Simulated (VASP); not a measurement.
# Ta2PbSe4 in VASP: a series of runs, part 2 of 2

VASP 6.6.1. The steps go on from the part before.

## 3. Relaxation of the atoms, PBE+D3(BJ) (the (0 0 1) slab of TaPbSe2, cut from the database cell, not relaxed)

INCAR

```
PREC     = Accurate       # precision mode
ENCUT    = 520            # plane-wave cutoff, eV
EDIFF    = 1E-7           # SCF threshold, eV
ISMEAR   = 0              # smearing method
SIGMA    = 0.05           # smearing width, eV
LREAL    = False          # projectors in reciprocal space
LASPH    = True           # aspherical terms in the spheres
NELM     = 60             # most SCF steps
ALGO     = Fast           # electronic algorithm
ISIF     = 2              # what is computed and relaxed
LWAVE    = False          # write WAVECAR
LCHARG   = False          # write CHGCAR
LDIPOL   = True         
IDIPOL   = 3            
DIPOL    = 0.5 0.5 0.500
GGA      = PE             # functional
IVDW     = 12             # dispersion correction
IBRION   = 2              # ionic algorithm
NSW      = 40             # ionic steps
EDIFFG   = -0.01          # ionic threshold
```

KPOINTS

```
regular mesh
0
Gamma
  9 9 1
```

POSCAR

```
Ta2PbSe4
1.0
    3.4400011306      0.0000000000      0.0000000000
   -1.7200005653      2.9791283681      0.0000000000
    0.0000000000      0.0000000000     27.9030000000
Se Ta Pb
4 2 1
Selective dynamics
Direct
    0.6666666667      0.3333333334      0.2687883023  F F F
    0.6666666667      0.3333333334      0.3961222808  F F F
    0.6666666667      0.3333333334      0.6038777192  T T T
    0.6666666667      0.3333333334      0.7312116977  T T T
    0.0000000000      0.0000000000      0.3324552915  F F F
    0.0000000000      0.0000000000      0.6675447085  T T T
    0.6666666667      0.3333333334      0.5000000000  T T T
```

Potentials or basis: VASP PAW PBE potentials, release 64 (Se, Ta_pv, Pb_d).

On the command line:

```console
cat potpaw_PBE.64/Se/POTCAR potpaw_PBE.64/Ta_pv/POTCAR potpaw_PBE.64/Pb_d/POTCAR > POTCAR
mpirun -np 1 vasp_std > vasp.out
```

OUTCAR:

```text
PREC = Accurate
   ENCUT = 520
   EDIFF = 1E-7
   ISMEAR = 0
   LREAL = False
   LASPH = True
   NELM = 60
   ISIF = 2
   GGA = PE
   IVDW = 12
   IBRION = 2
   NSW = 40
   EDIFFG = -0.01
 IVDW          = 12

 ion  position               nearest neighbor table
   1  0.667  0.333  0.269-   5 2.66   5 2.66   5 2.66
   2  0.667  0.333  0.396-   5 2.66   5 2.66   5 2.66   7 2.90
   3  0.667  0.333  0.604-   6 2.66   6 2.66   6 2.66   7 2.90
   4  0.667  0.333  0.731-   6 2.66   6 2.66   6 2.66
   5  0.000  0.000  0.332-   1 2.66   1 2.66   1 2.66   2 2.66   2 2.66   2 2.66
   6  0.000  0.000  0.668-   4 2.66   4 2.66   4 2.66   3 2.66   3 2.66   3 2.66
   7  0.667  0.333  0.500-   2 2.90   3 2.90

  LATTYP: Found a hexagonal cell.
 ALAT       =     3.4400011306
 C/A-ratio  =     8.1113345434

[... 437 lines left out ...]
  energy without entropy =      -46.10754987  energy(sigma->0) =      -46.11034264

 E-fermi :   0.4096     XC(G=0):  -6.2265

 val. band max:        0.4053671787   @ k =   0.4444   0.1111   0.0000
 cond. band min:       0.4957462670   @ k =   0.2222   0.2222   0.0000
 fundamental gap:      0.0903790883
 Fermi energy:         0.4095964655

 k-point     1 :       0.0000    0.0000    0.0000
  band No.  band energies     occupation
      1     -34.2174      2.00000
      2     -34.1774      2.00000
      3     -34.1774      2.00000
      4     -34.1618      2.00000
      5     -34.0879      2.00000
      6     -34.0879      2.00000
[... 457 lines left out ...]
     35       3.0790      0.00000
     36       3.4392      0.00000

------------------------ aborting loop because EDIFF is reached ----------------------------------------

 vacuum level on the upper side and lower side of the slab       (xc-potential included)        -0.033         0.014

 Edisp (eV)   -2.67851

 E8    (eV) :    -1.2739

  FORCE on cell =-STRESS in cart. coord.  units (eV):
  Direction    XX          YY          ZZ          XY          YZ          ZX
  --------------------------------------------------------------------------------------
  -------------------------------------------------------------------------------------
  Total      -1.94838    -1.94838    -4.68007     0.00000     0.00000     0.00000
  in kB     -10.91654   -10.91654   -26.22193     0.00000     0.00000     0.00000
  external pressure =      -16.02 kB  Pullay stress =        0.00 kB
[... 22 lines left out ...]
  FREE ENERGIE OF THE ION-ELECTRON SYSTEM (eV)
  ---------------------------------------------------
  free  energy   TOTEN  =       -48.7916409751 eV

  energy  without entropy=      -48.7860554240  energy(sigma->0) =      -48.78884820

 reached required accuracy - stopping structural energy minimisation

 vacuum level on the upper side and lower side of the slab         5.782         5.828
```

CONTCAR:

```text
Ta2PbSe4
   1.00000000000000
     3.4400011305999998    0.0000000000000000    0.0000000000000000
    -1.7200005652999999    2.9791283681000000    0.0000000000000000
     0.0000000000000000    0.0000000000000000   27.9029999999999987
  Se              Ta              Pb
     4     2     1
Selective dynamics
Direct
     0.6666666667000030    0.3333333333999988    0.2687883023000026   F   F   F
     0.6666666667000030    0.3333333333999988    0.3961222808000002   F   F   F
     0.6666666667000030    0.3333333333999988    0.6113041101838075   T   T   T
     0.6666666667000030    0.3333333333999988    0.7311357049623852   T   T   T
     0.0000000000000000    0.0000000000000000    0.3324552914999970   F   F   F
     0.0000000000000000    0.0000000000000000    0.6710473448657084   T   T   T
     0.6666666667000030    0.3333333333999988    0.5033640001892398   T   T   T

  0.00000000E+00  0.00000000E+00  0.00000000E+00
  0.00000000E+00  0.00000000E+00  0.00000000E+00
  0.00000000E+00  0.00000000E+00  0.00000000E+00
  0.00000000E+00  0.00000000E+00  0.00000000E+00
  0.00000000E+00  0.00000000E+00  0.00000000E+00
  0.00000000E+00  0.00000000E+00  0.00000000E+00
  0.00000000E+00  0.00000000E+00  0.00000000E+00
```

It took 21 min on 1 thread of Intel Xeon 6975P-C (Granite Rapids), shared host; peak memory 0.55 GiB.

Results:

```yaml
Free_energy: -48.7916 eV
Energy_gained_by_relaxing: 25.0 meV/atom
Ionic_steps: 16
Band_gap_on_the_k_mesh: none (metal or under the smearing width)
Dispersion_energy_per_atom: -0.383 eV
```

Step by step:
```
step  energy change (eV)  largest force (eV/Å)  pressure (GPa)
   1              0.0000                1.6733           -2.73
   2             -0.1446                1.6108           -1.89
   3             -0.1617                1.5849           -1.44
   4             -0.1649                1.5502           -1.35
   5             -0.1655                1.5598           -1.37
   6             -0.1670                1.5401           -1.38
   7             -0.1697                1.4877           -1.38
   8             -0.1673                1.4021           -1.38
   9             -0.1700                1.4626           -1.38
  10             -0.1706                1.4569           -1.39
  11             -0.1720                1.4407           -1.42
  12             -0.1740                1.4095           -1.47
  13             -0.1744                1.3522           -1.56
  14             -0.1748                1.3736           -1.52
  15             -0.1750                1.3686           -1.64
  16             -0.1751                1.3703           -1.60
```

Final structure:
```
Se Ta Pb
1.0
     3.44000    0.00000    0.00000
    -1.72000    2.97913    0.00000
     0.00000    0.00000   27.90300
Se Ta Pb
4 2 1
Direct
  0.66667 0.33333 0.26879
  0.66667 0.33333 0.39612
  0.66667 0.33333 0.61130
  0.66667 0.33333 0.73114
  0.00000 0.00000 0.33246
  0.00000 0.00000 0.67105
  0.66667 0.33333 0.50336
```

Spin-orbit coupling is left out, which matters for the levels of Pb, Ta.
